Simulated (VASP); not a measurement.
## InBi: structure and properties in VASP

What structure and properties does optB86b-vdW give InBi, and how near are they to the measured ones? The steps: first try, relaxing cell and atoms (optB86b-vdW), density, ELF and potential (optB86b-vdW), band structure (optB86b-vdW), total and projected DOS (optB86b-vdW), bands along the symmetry lines (optB86b-vdW + SOC), volume scan with optB86b-vdW, fit for optB86b-vdW and optical spectrum (optB86b-vdW). The start is a cell from a database of measured crystal structures.

Calculated with VASP 6.6.1; optB86b-vdW; plane waves and PAW (In_d, Bi_d), in the first sound run; inputs show where later runs differ.

**Measured values to reproduce.**

“Extremely large magnetoresistance induced by hidden three-dimensional Dirac bands in nonmagnetic semimetal InBi” (2018, arxiv:1811.09383) reports for InBi, layered tetragonal, by single crystal X-ray diffraction (single crystal grown by modified horizontal Bridgman technique): lattice constant c 4.776 Å.

## 1. Set-up

Before any relaxation, the start is as follows. It takes space group P4/nmm (No. 129, tetragonal). Conventional cell: a = 5.005 Å, b = 5.005 Å, c = 4.771 Å, α = 90.00°, β = 90.00°, γ = 90.00°. In has 4 Bi at 3.13 Å nearest. Nearest to Bi lie 4 In at 3.13 Å. Farther neighbours are not listed.

Structure file:

```xyz
4
Lattice="5.0050 0.0000 0.0000 0.0000 5.0050 0.0000 0.0000 0.0000 4.7710" Properties=species:S:1:pos:R:3 pbc="T T T"
In    0.0000    0.0000    0.0000
In    2.5025    2.5025    0.0000
Bi    0.0000    2.5025    1.8750
Bi    2.5025    0.0000    2.8960
```

## 2. First try

This run is made with a changed input; what comes of it follows.

INCAR reads:

```
SYSTEM = InBi
PREC = Normal
ENCUT = 250
EDIFF = 1E-06
NELM = 89
ISMEAR = 1
SIGMA = 0.2
LREAL = .FALSE.
ALGO = Normal
GGA = MK
AGGAC = 0
LUSE_VDW = .TRUE.
PARAM1 = 0.1234
PARAM2 = 1
LASPH = .TRUE.
NBANDS = 34
LORBIT = 11
LWAVE = .FALSE.
LCHARG = .FALSE.
KPAR = 4
IBRION = 2
NSW = 30
ISIF = 3
EDIFFG = -0.01
```

POSCAR reads:

```
InBi
1.0
    5.0050000000      0.0000000000      0.0000000000
    0.0000000000      5.0050000000      0.0000000000
    0.0000000000      0.0000000000      4.7710000000
In Bi
2 2
Direct
    0.0000000000      0.0000000000      0.0000000000
    0.5000000000      0.5000000000      0.0000000000
    0.0000000000      0.5000000000      0.3930000000
    0.5000000000      0.0000000000      0.6070000000
```

KPOINTS reads:

```
Automatic mesh
0
Gamma
5 5 5
0 0 0
```

PAW data sets: In_d and Bi_d (PBE family, release 64).

Started as:

```sh
$ mpirun -np 4 vasp_std
```

The log of the run:

```text
[banner, memory and clock lines left out]
running    4 mpi-ranks, on    1 nodes
 distrk:  each k-point on    1 cores,    4 groups
 distr:  one band on    1 cores,    1 groups

 POSCAR found type information on POSCAR InBi
 POSCAR found :  2 types and       4 ions
|                                                                             |
|               ----> ADVICE to this user running VASP <----                  |
|                                                                             |
|     You have switched on vdW-DFT.                                           |
|     This routine was written and supplied by Jiri Klimes. We recommend      |
|     that you carefully read and cite the following publications:            |
|       J. Klimes, D.R. Bowler, A. Michelides                                 |
|          J. Phys.: Cond Matt. 22 022201 (2010)                              |
|       J. Klimes, D.R. Bowler, A. Michelides                                 |
|          Phys. Rev. B. 83, 195131 (2011)                                    |
|     and references therein.                                                 |
|                                                                             |

|                                                                             |
|               ----> ADVICE to this user running VASP <----                  |
|                                                                             |
|     You enforced a specific xc type in the INCAR file but a different       |
|     [... a line on the potential file left out ...]
|     I HOPE YOU KNOW WHAT YOU ARE DOING!                                     |
|                                                                             |

 LDA part: xc-table for (Slater+PW92), standard interpolation
 POSCAR, INCAR and KPOINTS ok, starting setup
 FFT: planning ... GRIDC
 FFT: planning ... GRID_SOFT
 FFT: planning ... GRID
 WAVECAR not read
 entering main loop
       N       E                     dE             d eps       ncg     rms          rms(c)
DAV:   1     0.490026926275E+03    0.49003E+03   -0.19712E+04  1224   0.130E+03
DAV:   2     0.419494205218E+02   -0.44808E+03   -0.44378E+03  1258   0.408E+02
DAV:   3     0.889045594142E+00   -0.41060E+02   -0.40804E+02  1448   0.150E+02
DAV:   4    -0.410971253683E+00   -0.13000E+01   -0.12983E+01  1492   0.281E+01
DAV:   5    -0.453362471333E+00   -0.42391E-01   -0.42389E-01  1780   0.431E+00    0.292E+00
DAV:   6    -0.408100549033E+00    0.45262E-01   -0.10155E-01  1406   0.342E+00    0.157E+00
DAV:   7    -0.397469611044E+00    0.10631E-01   -0.47466E-02  1576   0.193E+00    0.320E-01
DAV:   8    -0.397385567256E+00    0.84044E-04   -0.56297E-03  1534   0.705E-01    0.951E-02
DAV:   9    -0.397481978174E+00   -0.96411E-04   -0.33425E-04  1638   0.136E-01    0.263E-02
DAV:  10    -0.397483957595E+00   -0.19794E-05   -0.28260E-05  1456   0.390E-02    0.549E-03
DAV:  11    -0.397484568081E+00   -0.61049E-06   -0.31346E-06  1016   0.122E-02
   1 F= -.39748457E+00 E0= -.39868636E+00  d E =-.397485E+00
 curvature:   0.00 expect dE= 0.000E+00 dE for cont linesearch  0.000E+00
 trial: gam= 0.00000 g(F)=  0.419E-02 g(S)=  0.731E-02 ort = 0.000E+00 (trialstep = 0.100E+01)
 search vector abs. value=  0.115E-01
 bond charge predicted
       N       E                     dE             d eps       ncg     rms          rms(c)
DAV:   1    -0.444516517318E+00   -0.47033E-01   -0.29274E+00  1714   0.112E+01    0.108E+00
DAV:   2    -0.418110576838E+00    0.26406E-01   -0.66515E-02  1524   0.292E+00    0.594E-01
DAV:   3    -0.406546710826E+00    0.11564E-01   -0.22285E-02  1738   0.155E+00    0.134E-01
DAV:   4    -0.406532141898E+00    0.14569E-04   -0.37296E-03  1342   0.517E-01    0.742E-02
DAV:   5    -0.406514019192E+00    0.18123E-04   -0.21656E-04  1796   0.117E-01    0.432E-02
DAV:   6    -0.406515083413E+00   -0.10642E-05   -0.19979E-05  1480   0.408E-02    0.103E-02
DAV:   7    -0.406514852266E+00    0.23115E-06   -0.10358E-06   706   0.139E-02
   2 F= -.40651485E+00 E0= -.40764619E+00  d E =-.903028E-02
[... from here on, the cycles between the ionic steps are left out ...]
   3 F= -.41050372E+00 E0= -.41166739E+00  d E =-.130192E-01
   4 F= -.41244330E+00 E0= -.41355228E+00  d E =-.193958E-02
   5 F= -.41269644E+00 E0= -.41382050E+00  d E =-.219272E-02
   6 F= -.41317519E+00 E0= -.41428813E+00  d E =-.478755E-03
   7 F= -.41374465E+00 E0= -.41483884E+00  d E =-.104821E-02
   8 F= -.41387005E+00 E0= -.41495229E+00  d E =-.125398E-03
   9 F= -.41387422E+00 E0= -.41495803E+00  d E =-.129568E-03
 curvature:  -1.01 expect dE=-0.100E-03 dE for cont linesearch -0.124E-06
 trial: gam= 0.63990 g(F)=  0.441E-06 g(S)=  0.987E-04 ort =-0.548E-05 (trialstep = 0.172E+01)
 search vector abs. value=  0.193E-03
 bond charge predicted
       N       E                     dE             d eps       ncg     rms          rms(c)
DAV:   1    -0.417017450734E+00   -0.31427E-02   -0.14337E-01  1424   0.323E+00    0.311E-01
DAV:   2    -0.414799188678E+00    0.22183E-02   -0.68552E-03  1424   0.992E-01    0.165E-01
DAV:   3    -0.413917642494E+00    0.88155E-03   -0.23558E-03  1516   0.565E-01    0.385E-02
DAV:   4    -0.413908051938E+00    0.95906E-05   -0.39788E-04  1396   0.181E-01    0.172E-02
DAV:   5    -0.413904798450E+00    0.32535E-05   -0.17742E-05  1824   0.337E-02    0.107E-02
DAV:   6    -0.413904842044E+00   -0.43594E-07   -0.18078E-06   798   0.134E-02
  10 F= -.41390484E+00 E0= -.41500566E+00  d E =-.306212E-04
 trial-energy change:   -0.000031  1 .order   -0.000023   -0.000165    0.000119
 step:   1.0678(harm=  1.0017)  dis= 0.00084  next Energy=    -0.413927 (dE=-0.529E-04)
 reached required accuracy - stopping structural energy minimisation
```

It took 97 s on 4 MPI ranks of Intel Xeon Platinum 8259CL at 2.50GHz (Skylake/Cascade Lake), shared host; peak memory 0.98 GiB; 6.4 min of CPU time.

The logs omit lines about the potential files and the build; timing stands in the text.

From OUTCAR (step 2):

```text
ion  position               nearest neighbor table
   1  0.000  0.000  0.000-   3 3.13   4 3.13   3 3.13   4 3.13   2 3.54   2 3.54   2 3.54   2 3.54
                             4 3.83   4 3.83   3 3.83   3 3.83
   2  0.500  0.500  0.000-   3 3.13   4 3.13   4 3.13   3 3.13   1 3.54   1 3.54   1 3.54   1 3.54
                             4 3.83   4 3.83   3 3.83   3 3.83
   3  0.000  0.500  0.393-   1 3.13   2 3.13   1 3.13   2 3.13   4 3.68   4 3.68   4 3.68   4 3.68
                             2 3.83   1 3.83   2 3.83   1 3.83
   4  0.500  0.000  0.607-   1 3.13   2 3.13   2 3.13   1 3.13   3 3.68   3 3.68   3 3.68   3 3.68
                             1 3.83   2 3.83   1 3.83   2 3.83

  LATTYP: Found a simple tetragonal cell.
 ALAT       =     5.0050000000
 C/A-ratio  =     0.9532467532

 Subroutine GETGRP returns: Found 16 space group operations
 (whereof  8 operations were pure point group operations)

The static configuration has the point symmetry D_2d.
 The point group associated with its full space group is D_4h.

 Found     18 irreducible k-points:

   k-points           NKPTS =     18   k-points in BZ     NKDIM =     18   number of bands    NBANDS=     34

   dimension x,y,z NGX =    20 NGY =   20 NGZ =   18
   dimension x,y,z NGXF=    40 NGYF=   40 NGZF=   36

   ENCUT  =  250.0 eV  18.37 Ry    4.29 a.u.   6.45  6.45  6.15*2*pi/ulx,y,z

   NELECT =      56.0000    total number of electrons

 k-points in reciprocal lattice and weights: Automatic mesh
   0.00000000  0.00000000  0.00000000       0.008
   0.20000000  0.00000000  0.00000000       0.032
   0.40000000  0.00000000  0.00000000       0.032
   0.20000000  0.20000000  0.00000000       0.032
   0.40000000  0.20000000  0.00000000       0.064
   0.40000000  0.40000000  0.00000000       0.032
   0.00000000  0.00000000  0.20000000       0.016
   0.20000000  0.00000000  0.20000000       0.064
   0.40000000  0.00000000  0.20000000       0.064
[...]
0.40000000  0.20000000  0.40000000       0.128
   0.40000000  0.40000000  0.40000000       0.064

 average (electrostatic) potential at core
       1 -94.0967       2 -94.0967       3-103.6747       4-103.6747

 E-fermi :   6.7560

 k-point     1 :       0.0000    0.0000    0.0000
  band No.  band energies     occupation
    ...
     23       2.4195      2.00000
     24       3.6410      2.00000
     25       3.6410      2.00000
     26       4.2015      2.00000
     27       4.7746      2.00000
     28       7.7221     -0.00000
     29       8.0913     -0.00000
     30       8.0913     -0.00000
     31      10.1196     -0.00000
     32      10.1196     -0.00000
    ...

 k-point     2 :       0.2000    0.0000    0.0000
  band No.  band energies     occupation
    ...
     24       2.5955      2.00000
     25       3.9218      2.00000
     26       4.8191      2.00000
     27       6.1639      2.00023
     28       6.4132      2.03588
     29       7.3416     -0.00028
     30       8.9762     -0.00000
     31       9.0062     -0.00000
     32       9.9800     -0.00000
     33      10.3755     -0.00000
    ...

 k-point     3 :       0.4000    0.0000    0.0000
  band No.  band energies     occupation
    ...
     24       2.3963      2.00000
     25       4.7306      2.00000
     26       5.0598      2.00000
     27       5.4194      2.00000
     28       5.9591      2.00000
     29       8.2143     -0.00000
     30       8.5759     -0.00000
     31       8.6718     -0.00000
     32      10.0260     -0.00000
     33      11.1025      0.00000
    ...

Total vdW correction in eV:      9.8575505

  Total       -0.0398103     -0.0398103     -0.0038932      0.0000000     -0.0000000      0.0000000
  in kB       -0.5347594     -0.5347594     -0.0522958      0.0000000     -0.0000000      0.0000000
  external PRESSURE =      -0.3739382 kB  Pullay stress =       0.0000000 kB

  energy-cutoff  :      250.00
  volume of cell :      119.27
      direct lattice vectors                 reciprocal lattice vectors
     4.966368038  0.000000000  0.000000000     0.201354389  0.000000000  0.000000000
     0.000000000  4.966368038  0.000000000     0.000000000  0.201354389  0.000000000
     0.000000000 -0.000000000  4.835812426     0.000000000 -0.000000000  0.206790486

 POSITION                                       TOTAL-FORCE (eV/Angst)
 -----------------------------------------------------------------------------------
      4.96637     -0.00000      4.83581         0.000000      0.000000      0.000000
      2.48318      2.48318      4.83581        -0.000000      0.000000      0.000000
      0.00000      2.48318      1.94741         0.000000      0.000000     -0.003096
      2.48318      4.96637      2.88840        -0.000000     -0.000000      0.003096
 -----------------------------------------------------------------------------------
    total drift:                               -0.000000      0.000000      0.000000

  FREE ENERGIE OF THE ION-ELECTRON SYSTEM (eV)
  ---------------------------------------------------
  free  energy   TOTEN  =        -0.4139048420 eV

  energy  without entropy=       -0.4172072938  energy(sigma->0) =       -0.41500566

Total vdW correction in eV:      9.8575541

 reached required accuracy - stopping structural energy minimisation

 total charge
# of ion       s       p       d       tot
------------------------------------------
    1        0.998   0.490   9.843  11.332
    2        0.998   0.490   9.843  11.332
    3        1.533   1.343   9.901  12.777
    4        1.533   1.343   9.901  12.777
--------------------------------------------------
tot          5.064   3.666  39.488  48.218

[... 3 further parts left out ...]
```

The run converged, but on settings that are not sound, so its numbers are not to be trusted.

The fault in the input: cell relaxed at a low cutoff (ENCUT = 250 and PREC = "Normal"). Relax cells at about 1.3 times the default cutoff with PREC = Accurate.

[end of part 1 of 6]

[Lines on the potential files, build, host, timing and source positions are cut from VASP's logs without a mark.]

[Logs are printed without paths, hosts, clocks, repeated set-up lines and the standing remarks that a program may print on its own settings, such as how far it seeks lower states.]

[Hosts, paths, dates, database ids (printed as entryN), source tags and the programs' standing remarks are cut or masked in the printed files.]

[A measured line is paired with the nearest computed mode of its activity, which favours agreement.]

[In band tables of VASP the shares of atoms and orbitals are scaled to a sum of 1 inside the atoms' spheres.]
